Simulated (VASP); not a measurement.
# MoS₂: binding between layers, by functional and dispersion

MoS₂, P6_3/mmc (no. 194), 6 atoms in the cell.

| Functional | Dispersion | Binding energy, rigid layers (meV/Å²) | Best gap between layers (Å) | Time (s) |
|---|---|---|---|---|
| RPBE | D4 without three-body term | 48 | 2.7 | 115 |
| PBE | D4 without three-body term | 36 | 2.9 | 108 |
| vdW-DF2 | in the functional | 19 | 3.3 | 713 |
| vdW-DF3-opt1 | in the functional | 21 | 3.0 | 716 |
| vdW-DF3-opt2 | in the functional | 24 | 3.0 | 823 |

## Input of the first row

INCAR:
```
ALGO     = Normal         # electronic algorithm
EDIFF    = 1E-6           # SCF threshold, eV
ENCUT    = 520            # plane-wave cutoff, eV
GGA      = RP             # functional
GGA_COMPAT= False        
ISIF     = 2              # what is computed and relaxed
ISMEAR   = 0              # smearing method
IVDW     = 13             # dispersion correction
KPAR     = 4            
LASPH    = True           # aspherical terms in the spheres
LCHARG   = False          # write CHGCAR
LREAL    = False          # projectors in reciprocal space
LWAVE    = False          # write WAVECAR
NELM     = 150            # most SCF steps
PREC     = Accurate       # precision mode
SIGMA    = 0.02           # smearing width, eV
VDW_S9   = 0.0           
```

KPOINTS.step1:
```
k-points
0
Gamma
  7 7 3
```

KPOINTS.step4:
```
k-points
0
Gamma
  7 7 2
```

KPOINTS.step11:
```
k-points
0
Gamma
  7 7 1
```

POSCAR.step1:
```
MoS2
1.0
    3.1690000000      0.0000000000      0.0000000000
   -1.5845000000      2.7444345046      0.0000000000
    0.0000000000      0.0000000000     11.4240000000
Mo S
2 4
Direct
    0.6666666670      0.3333333330      0.7696953780
    0.3333333330      0.6666666670      0.2696953780
    0.6666666670      0.3333333330      0.4067006300
    0.3333333330      0.6666666670      0.9067006300
    0.6666666670      0.3333333330      0.1326901260
    0.3333333330      0.6666666670      0.6326901260
```

POSCAR.step2:
```
MoS2
1.0
    3.1690000000      0.0000000000      0.0000000000
   -1.5845000000      2.7444345046      0.0000000000
    0.0000000000      0.0000000000     11.7240000000
Mo S
2 4
Direct
    0.6666666670      0.3333333330      0.7627942680
    0.3333333330      0.6666666670      0.2627942680
    0.6666666670      0.3333333330      0.3962937560
    0.3333333330      0.6666666670      0.8962937560
    0.6666666670      0.3333333330      0.1292947800
    0.3333333330      0.6666666670      0.6292947800
```

POSCAR.step3:
```
MoS2
1.0
    3.1690000000      0.0000000000      0.0000000000
   -1.5845000000      2.7444345046      0.0000000000
    0.0000000000      0.0000000000     12.0240000000
Mo S
2 4
Direct
    0.6666666670      0.3333333330      0.7562375250
    0.3333333330      0.6666666670      0.2562375250
    0.6666666670      0.3333333330      0.3864061880
    0.3333333330      0.6666666670      0.8864061880
    0.6666666670      0.3333333330      0.1260688620
    0.3333333330      0.6666666670      0.6260688620
```

POSCAR.step4:
```
MoS2
1.0
    3.1690000000      0.0000000000      0.0000000000
   -1.5845000000      2.7444345046      0.0000000000
    0.0000000000      0.0000000000     12.3240000000
Mo S
2 4
Direct
    0.6666666670      0.3333333330      0.7500000000
    0.3333333330      0.6666666670      0.2500000000
    0.6666666670      0.3333333330      0.3770000000
    0.3333333330      0.6666666670      0.8770000000
    0.6666666670      0.3333333330      0.1230000000
    0.3333333330      0.6666666670      0.6230000000
```

POSCAR.step5:
```
MoS2
1.0
    3.1690000000      0.0000000000      0.0000000000
   -1.5845000000      2.7444345046      0.0000000000
    0.0000000000      0.0000000000     12.6240000000
Mo S
2 4
Direct
    0.6666666670      0.3333333330      0.7440589350
    0.3333333330      0.6666666670      0.2440589350
    0.6666666670      0.3333333330      0.3680408750
    0.3333333330      0.6666666670      0.8680408750
    0.6666666670      0.3333333330      0.1200769960
    0.3333333330      0.6666666670      0.6200769960
```

POSCAR.step6:
```
MoS2
1.0
    3.1690000000      0.0000000000      0.0000000000
   -1.5845000000      2.7444345046      0.0000000000
    0.0000000000      0.0000000000     12.9240000000
Mo S
2 4
Direct
    0.6666666670      0.3333333330      0.7383936860
    0.3333333330      0.6666666670      0.2383936860
    0.6666666670      0.3333333330      0.3594976790
    0.3333333330      0.6666666670      0.8594976790
    0.6666666670      0.3333333330      0.1172896940
    0.3333333330      0.6666666670      0.6172896940
```

POSCAR.step7:
```
MoS2
1.0
    3.1690000000      0.0000000000      0.0000000000
   -1.5845000000      2.7444345046      0.0000000000
    0.0000000000      0.0000000000     13.3240000000
Mo S
2 4
Direct
    0.6666666670      0.3333333330      0.7312368660
    0.3333333330      0.6666666670      0.2312368660
    0.6666666670      0.3333333330      0.3487051940
    0.3333333330      0.6666666670      0.8487051940
    0.6666666670      0.3333333330      0.1137685380
    0.3333333330      0.6666666670      0.6137685380
```

POSCAR.step8:
```
MoS2
1.0
    3.1690000000      0.0000000000      0.0000000000
   -1.5845000000      2.7444345046      0.0000000000
    0.0000000000      0.0000000000     13.9240000000
Mo S
2 4
Direct
    0.6666666670      0.3333333330      0.7212726230
    0.3333333330      0.6666666670      0.2212726230
    0.6666666670      0.3333333330      0.3336791150
    0.3333333330      0.6666666670      0.8336791150
    0.6666666670      0.3333333330      0.1088661300
    0.3333333330      0.6666666670      0.6088661300
```

POSCAR.step9:
```
MoS2
1.0
    3.1690000000      0.0000000000      0.0000000000
   -1.5845000000      2.7444345046      0.0000000000
    0.0000000000      0.0000000000     14.7240000000
Mo S
2 4
Direct
    0.6666666670      0.3333333330      0.7092502040
    0.3333333330      0.6666666670      0.2092502040
    0.6666666670      0.3333333330      0.3155493070
    0.3333333330      0.6666666670      0.8155493070
    0.6666666670      0.3333333330      0.1029511000
    0.3333333330      0.6666666670      0.6029511000
```

POSCAR.step10:
```
MoS2
1.0
    3.1690000000      0.0000000000      0.0000000000
   -1.5845000000      2.7444345046      0.0000000000
    0.0000000000      0.0000000000     18.3240000000
Mo S
2 4
Direct
    0.6666666670      0.3333333330      0.6681401440
    0.3333333330      0.6666666670      0.1681401440
    0.6666666670      0.3333333330      0.2535553370
    0.3333333330      0.6666666670      0.7535553370
    0.6666666670      0.3333333330      0.0827249510
    0.3333333330      0.6666666670      0.5827249510
```

POSCAR.step11:
```
MoS2
1.0
    3.1690000000      0.0000000000      0.0000000000
   -1.5845000000      2.7444345046      0.0000000000
    0.0000000000      0.0000000000     28.3240000000
Mo S
2 4
Direct
    0.6666666670      0.3333333330      0.6087770090
    0.3333333330      0.6666666670      0.1087770090
    0.6666666670      0.3333333330      0.1640357290
    0.3333333330      0.6666666670      0.6640357290
    0.6666666670      0.3333333330      0.0535182880
    0.3333333330      0.6666666670      0.5535182880
```

Commands (each step's output is kept before the next begins):
```
cat potpaw_PBE.64/Mo_sv/POTCAR potpaw_PBE.64/S/POTCAR > POTCAR
cp KPOINTS.step1 KPOINTS
cp POSCAR.step1 POSCAR
mpirun -np 4 vasp_std > vasp.out
rm WAVECAR CHG
cp POSCAR.step2 POSCAR
mpirun -np 4 vasp_std > vasp.out
rm WAVECAR CHG
cp POSCAR.step3 POSCAR
mpirun -np 4 vasp_std > vasp.out
rm WAVECAR CHG
cp KPOINTS.step4 KPOINTS
cp POSCAR.step4 POSCAR
mpirun -np 4 vasp_std > vasp.out
rm WAVECAR CHG
cp POSCAR.step5 POSCAR
mpirun -np 4 vasp_std > vasp.out
rm WAVECAR CHG
cp POSCAR.step6 POSCAR
mpirun -np 4 vasp_std > vasp.out
rm WAVECAR CHG
cp POSCAR.step7 POSCAR
mpirun -np 4 vasp_std > vasp.out
rm WAVECAR CHG
cp POSCAR.step8 POSCAR
mpirun -np 4 vasp_std > vasp.out
rm WAVECAR CHG
cp POSCAR.step9 POSCAR
mpirun -np 4 vasp_std > vasp.out
rm WAVECAR CHG
cp POSCAR.step10 POSCAR
mpirun -np 4 vasp_std > vasp.out
rm WAVECAR CHG
cp KPOINTS.step11 KPOINTS
cp POSCAR.step11 POSCAR
mpirun -np 4 vasp_std > vasp.out
```

Changes of the last row against the first:
```
(all steps)
- GGA = RP
- IVDW = 13
- VDW_S9 = 0.0
+ GGA = MK
+ PARAM1 = 0.1234568
+ PARAM2 = 0.58
+ IVDW_NL = 4
+ ZAB_VDW = -1.8867
+ LUSE_VDW = True
+ AGGAC = 0.0
```

VASP 6.6.1 took 115 s on 4 cores (AMD EPYC 9R45 (Zen 5)), a shared host.
